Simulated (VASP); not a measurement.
Cost and result of VASP (PAW) for the band gap of SrTiO$_{3}$ (cubic perovskite). Gaps are without spin-orbit coupling. Each level names its cell: its own relaxed one, PBE's, or the starting one. A gap is the smallest over the k-mesh and a band path; hybrids may have named points in place of the path, and GW has the mesh alone. The cost counts the self-consistent run with its band path or extra points (for GW, with the PBE run and the diagonalisation ahead of it), each on the mesh and cut-off of its row, so the ratios hold those differences too. With PBE it took about 90 core-seconds. Costs are core time on shared hosts, one run each; read them as rough ratios.

mBJ is a potential without an energy functional, so only the levels count.

Measured: 3.59 eV (as given by Anna Miglio et al., npj Computational Materials (2020), arXiv:2011.12765; zero-point renormalisation of 336 meV (experimental, the table's column) added back).

```csv
level,k-mesh,cut-off (eV),band gap (eV),error (eV),cost over PBE
PBE-D3(BJ) (own cell),6×6×6,520,___,___,within a factor of 2
PBE-D4 (own cell),6×6×6,520,1.83,-1.75,within a factor of 2
RPBE (own cell),6×6×6,520,1.79,-1.80,within a factor of 2
optB88-vdW (own cell),6×6×6,520,1.83,-1.76,within a factor of 2
PBE (own cell),8×8×8,520,1.80,-1.78,reference
mBJ (TB09) (PBE cell),4×4×4,520,2.74,-0.85,within a factor of 2
r2SCAN+rVV10 (own cell),6×6×6,520,2.27,-1.31,about 3 times
SCAN (own cell),8×8×8,520,2.27,-1.32,about 3 times
r2SCAN (own cell),8×8×8,520,___,___,about 3 times
```

**Question.** Complete the blanks.

**Answer.** 
- r2SCAN (own cell), band gap (eV): 2.26
- r2SCAN (own cell), error (eV): -1.32
- PBE-D3(BJ) (own cell), band gap (eV): 1.84
- PBE-D3(BJ) (own cell), error (eV): -1.74

Left out are levels that failed, ran on another kind of processor or have no fit band path; at most nine are shown.

The compound is SrTiO3 in the cubic perovskite structure, the ideal cubic form; the compound is cubic at room temperature and distorts at low temperature.
